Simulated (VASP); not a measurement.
# YZn (Fm-3m) in VASP: notebook

Runs on YZn. Level: r2SCAN. Tasks: single point.

All numbers are computed with VASP 6.6.1; they aren't measurements. Logs are shortened: lines on timing, memory, paths and dates and some standing lists are left out, and cuts for length are marked.

## 1. The cell of the first run

Symmetry: Fm-3m, No. 225, cubic system. The conventional cell has a = 5.677 Å, b = 5.677 Å, c = 5.677 Å, α = 90.00°, β = 90.00°, γ = 90.00°. Within 3.7 Å of Y (site symmetry m-3m) lie 6 Zn at 2.84 Å. Zn (site symmetry m-3m) has 6 Y at 2.84 Å within 3.7 Å.

## 2. Single point, r2SCAN

Contents of POSCAR:

```
YZn
1.0
    0.0000000000      2.8386971273      2.8386971273
    2.8386971273      0.0000000000      2.8386971273
    2.8386971273      2.8386971273      0.0000000000
Y Zn
1 1
Direct
    0.0000000000      0.0000000000      0.0000000000
    0.5000000000      0.5000000000      0.5000000000
```

Contents of INCAR.step1:

```
  PREC = Accurate
  ENCUT = 550
  ISMEAR = -1
  SIGMA = 0.05
  LREAL = F
  LASPH = T
  NELM = 120
  NBANDS = 18
  GGA = PE
  ALGO = Normal
  EDIFF = 1E-5
  LWAVE = T
  LCHARG = F
  GGA_COMPAT = F
```

Contents of INCAR.step2:

```
  PREC = Accurate
  ENCUT = 550
  EDIFF = 1E-6
  ISMEAR = -1
  SIGMA = 0.05
  LREAL = F
  LASPH = T
  NELM = 120
  ALGO = Normal
  ISIF = 2
  LWAVE = F
  LCHARG = F
  METAGGA = R2SCAN
  LMIXTAU = T
  NBANDS = 18
  ISTART = 1
  GGA_COMPAT = F
```

Contents of KPOINTS:

```
regular mesh
0
Gamma
  8 8 8
```

Potentials or basis: VASP PAW PBE potentials, release 64 (Y_sv, Zn).

Command:

```sh
$ cat potpaw_PBE.64/Y_sv/POTCAR potpaw_PBE.64/Zn/POTCAR > POTCAR
$ cp INCAR.step1 INCAR
$ mpirun -np 1 vasp_std > vasp.out
$ cp INCAR.step2 INCAR
$ mpirun -np 1 vasp_std > vasp.out
```

OUTCAR:

```text
PREC = Accurate
   ENCUT = 550
   EDIFF = 1E-6
   ISMEAR = -1
   LREAL = F
   LASPH = T
   NELM = 120
   ISIF = 2
   METAGGA = R2SCAN
   ISTART = 1

 ion  position               nearest neighbor table
   1  0.000  0.000  0.000-   2 2.84   2 2.84   2 2.84   2 2.84   2 2.84   2 2.84
   2  0.500  0.500  0.500-   1 2.84   1 2.84   1 2.84   1 2.84   1 2.84   1 2.84

  LATTYP: Found a face centered cubic cell.
 ALAT       =     5.6773942546

  Lattice vectors:

 A1 = (   0.0000000000,   2.8386971273,   2.8386971273)
 A2 = (   2.8386971273,   0.0000000000,   2.8386971273)
 A3 = (   2.8386971273,   2.8386971273,   0.0000000000)

Analysis of symmetry for initial positions (statically):
=====================================================================
 Subroutine PRICEL returns:
 Original cell was already a primitive cell.

 Routine SETGRP: Setting up the symmetry group for a
 face centered cubic supercell.

 Subroutine GETGRP returns: Found 48 space group operations
 (whereof 48 operations were pure point group operations)
 out of a pool of 48 trial point group operations.

The static configuration has the point symmetry O_h .

Analysis of symmetry for dynamics (positions and initial velocities):
=====================================================================
 Subroutine PRICEL returns:
 Original cell was already a primitive cell.

 Routine SETGRP: Setting up the symmetry group for a
 face centered cubic supercell.

 Subroutine GETGRP returns: Found 48 space group operations
 (whereof 48 operations were pure point group operations)
 out of a pool of 48 trial point group operations.

The dynamic configuration has the point symmetry O_h .

 Subroutine INISYM returns: Found 48 space group operations
 (whereof 48 operations are pure point group operations),
 and found     1 'primitive' translations

----------------------------------------------------------------------------------------

                                     Primitive cell

  volume of cell :      45.7496

  direct lattice vectors                    reciprocal lattice vectors
     0.000000000  2.838697127  2.838697127    -0.176137142  0.176137142  0.176137142
     2.838697127  0.000000000  2.838697127     0.176137142 -0.176137142  0.176137142
     2.838697127  2.838697127  0.000000000     0.176137142  0.176137142 -0.176137142

  length of vectors
     4.014523977  4.014523977  4.014523977     0.305078480  0.305078480  0.305078480

[... 78 lines left out ...]
   ENCUT  =  550.0 eV  40.42 Ry    6.36 a.u.   7.68  7.68  7.68*2*pi/ulx,y,z
   NELM   =    120;   NELMIN=  2; NELMDL=  0     # of ELM steps
   EDIFF  = 0.1E-05   stopping-criterion for ELM
   LREAL  =      F    real-space projection
   EDIFFG = 0.1E-04   stopping-criterion for IOM
   NSW    =      0    number of steps for IOM
   IBRION =     -1    ionic relax: 0-MD 1-quasi-New 2-CG
   NFREE  =      0    steps in history (QN), initial steepest desc. (CG)
   ISIF   =      2    stress and relaxation
   ISYM   =      2    0-nonsym 1-usesym 2-fastsym
   POTIM  = 0.5000    time-step for ionic-motion
   TEBEG  =    0.0;   TEEND  =   0.0 temperature during run
   PSTRESS=    0.0 pullay stress
   NELECT =      23.0000    total number of electrons
   NUPDOWN=      -1.0000    fix difference up-down
   EMIN   =  10.00;   EMAX   =-10.00  energy-range for DOS
   EFERMI =   0.00;   METHOD = LEGACY
   ISMEAR =    -1;   SIGMA  =   0.05  broadening in eV -4-tet -1-fermi 0-gaus
   EFERMI_NEDOS =   21; number of points for ismear=-14 and -15
   IALGO  =     38    algorithm
   IMIX   =      4    mixing-type and parameters
     AMIX     =   0.40;   BMIX     =  1.00
     AMIX_MAG =   1.60;   BMIX_MAG =  1.00
  volume/ion in A,a.u.               =      22.87       154.37
  Fermi-wavevector in a.u.,A,eV,Ry     =   1.301732  2.459918 23.055171  1.694507
  Thomas-Fermi vector in A             =   2.432847
   LORBIT       =      0    0 simple, 1 ext, 2 COOP (PROOUT), +10 PAW based schemes
   METAGGA = R2SCAN    functional components
   LHFCALC =     F    Hartree Fock is set to
   AEXX    =    0.0000 exact exchange contribution
   IVDW    =     0    specifies the selected vdW correction
   LEPSILON=     F    determine dielectric tensor
   LRPA    =     F    only Hartree local field effects (RPA)
 non-spin polarized calculation
  energy-cutoff  :      550.00
  volume of cell :       45.75
 maximum number of plane-waves:      1363
   NGX = 15   NGY = 15   NGZ = 15

 number of electron      22.9999995 magnetization

 Free energy of the ion-electron system (eV)
  ---------------------------------------------------
  ext. energy  EPLUGINS =         0.00000000
  ---------------------------------------------------
  free energy    TOTEN  =       -29.29643117 eV

  energy without entropy =      -29.28577400  energy(sigma->0) =      -29.29110259

 E-fermi :   2.9707     XC(G=0): -11.0928

 val. band max:        2.9279290829   @ k =   0.5000   0.1250   0.0000
 cond. band min:       2.9966925476   @ k =   0.5000   0.5000   0.0000
 fundamental gap:      0.0687634647
 Fermi energy:         2.9706731466

 k-point     1 :       0.0000    0.0000    0.0000
  band No.  band energies     occupation
      1     -41.0456      2.00000
      2     -20.3126      2.00000
      3     -20.3126      2.00000
      4     -20.3126      2.00000
      5      -4.8384      2.00000
      6      -4.8384      2.00000
[... 481 lines left out ...]
      5      -4.7294      2.00000
      6      -4.7038      2.00000
[... 10 lines left out ...]
     17      10.7006      0.00000
     18      10.7063      0.00000

 [... further k-points ...]

------------------------ aborting loop because EDIFF is reached ----------------------------------------

  FORCE on cell =-STRESS in cart. coord.  units (eV):
  Direction    XX          YY          ZZ          XY          YZ          ZX
  --------------------------------------------------------------------------------------
  -------------------------------------------------------------------------------------
  Total        2.3039658      2.3039658      2.3039658     -0.0000000      0.0000000     -0.0000000
  in kB       80.6862333     80.6862333     80.6862333     -0.0000000      0.0000000     -0.0000000
  external PRESSURE =      80.6862333 kB  Pullay stress =       0.0000000 kB

 VOLUME and BASIS-vectors are now :
 -----------------------------------------------------------------------------
  energy-cutoff  :      550.00
  volume of cell :       45.75
      direct lattice vectors                 reciprocal lattice vectors
     0.000000000  2.838697127  2.838697127    -0.176137142  0.176137142  0.176137142
     2.838697127  0.000000000  2.838697127     0.176137142 -0.176137142  0.176137142
     2.838697127  2.838697127  0.000000000     0.176137142  0.176137142 -0.176137142

 POSITION                                       TOTAL-FORCE (eV/Angst)
 -----------------------------------------------------------------------------------
      0.00000      0.00000      0.00000         0.000000      0.000000      0.000000
      2.83870      2.83870      2.83870        -0.000000     -0.000000     -0.000000
 -----------------------------------------------------------------------------------
    total drift:                                0.000000     -0.000000      0.000000

  FREE ENERGIE OF THE ION-ELECTRON SYSTEM (eV)
  ---------------------------------------------------
  free  energy   TOTEN  =       -29.2964311698 eV

  energy  without entropy=      -29.2857740017  energy(sigma->0) =      -29.29110259
```

Wall time 56 s (1 thread of Intel Xeon Platinum 8559C (Emerald Rapids), shared host); peak memory 0.21 GiB.

Results:

- Free energy: -29.2964 eV
- Pressure: 8.1 GPa
- Band gap on the k mesh: zero (an odd number of electrons rules out a gap without spin polarisation)

Levels at points of the mesh, in eV from the Fermi level:
```
           k point  band 7  band 8  band 9  band 10  band 11  band 12  band 13  band 14  band 15  band 16
(0.00, 0.00, 0.00)   -7.71   -7.71   -7.71    -7.25     2.03     2.03     2.03     3.32     3.32     5.64
(0.50, 0.00, 0.00)   -7.66   -7.59   -7.59    -3.72    -3.11     0.16     0.16     4.26     4.26     5.25
(0.50, 0.50, 0.00)   -7.74   -7.56   -7.56    -4.67    -1.00     0.03     2.85     2.85     4.33     4.92
```

Caveat: the cell stands under pressure; the PAW data sets were made with another functional, which shifts forces and pressure a little.

## 3. Single point, r2SCAN

This run uses another cell than the first one, of 23.44 Å³/atom.

Contents of POSCAR:

```
YZn
1.0
    0.0000000000      2.8618738890      2.8618738890
    2.8618738890      0.0000000000      2.8618738890
    2.8618738890      2.8618738890      0.0000000000
Y Zn
1 1
Direct
    0.0000000000      0.0000000000      0.0000000000
    0.5000000000      0.5000000000      0.5000000000
```

Contents of INCAR.step1:

```
SYSTEM = YZn
PREC = Accurate
ENCUT = 550
ISMEAR = -1
SIGMA = 0.05
LREAL = .FALSE.
LASPH = .TRUE.
NELM = 120
NBANDS = 18
GGA = PE
ALGO = Normal
EDIFF = 1E-5
LWAVE = .TRUE.
LCHARG = .FALSE.
GGA_COMPAT = .FALSE.
```

Contents of INCAR.step2:

```
SYSTEM = YZn
PREC = Accurate
ENCUT = 550
EDIFF = 1E-6
ISMEAR = -1
SIGMA = 0.05
LREAL = .FALSE.
LASPH = .TRUE.
NELM = 120
ALGO = Normal
ISIF = 2
LWAVE = .FALSE.
LCHARG = .TRUE.
METAGGA = R2SCAN
LMIXTAU = .TRUE.
LELF = .TRUE.
LVHAR = .TRUE.
NBANDS = 18
ISTART = 1
GGA_COMPAT = .FALSE.
```

Contents of KPOINTS:

```
Automatic mesh
0
G
  8 8 8
  0 0 0
```

Potentials or basis: VASP PAW PBE potentials, release 64 (Y_sv, Zn).

Command:

```sh
$ cat potpaw_PBE.64/Y_sv/POTCAR potpaw_PBE.64/Zn/POTCAR > POTCAR
$ cp INCAR.step1 INCAR
$ mpirun -np 1 vasp_std > vasp.out
$ cp INCAR.step2 INCAR
$ mpirun -np 1 vasp_std > vasp.out
```

Wall time 60 s (1 thread of Intel Xeon Platinum 8559C (Emerald Rapids), shared host); peak memory 0.21 GiB.

The run converged. Its results:

* Free energy: -29.3460 eV
* Pressure: 6.0 GPa
* Band gap on the k mesh: zero (an odd number of electrons rules out a gap without spin polarisation)

Levels at points of the mesh, in eV from the Fermi level:
| k point | band 8 | band 9 | band 10 | band 11 | band 12 | band 13 | band 14 | band 15 |
| --- | --- | --- | --- | --- | --- | --- | --- | --- |
| (0.00, 0.00, 0.00) | -7.67 | -7.67 | -7.18 | 1.99 | 1.99 | 1.99 | 3.23 | 3.23 |
| (0.50, 0.00, 0.00) | -7.56 | -7.56 | -3.75 | -3.06 | 0.16 | 0.16 | 4.15 | 4.15 |
| (0.50, 0.50, 0.00) | -7.52 | -7.52 | -4.63 | -1.03 | 0.04 | 2.76 | 2.76 | 4.21 |

Caveat: the cell stands under pressure; the PAW data sets were made with another functional, which shifts forces and pressure a little.

[end of part 1 of 2]
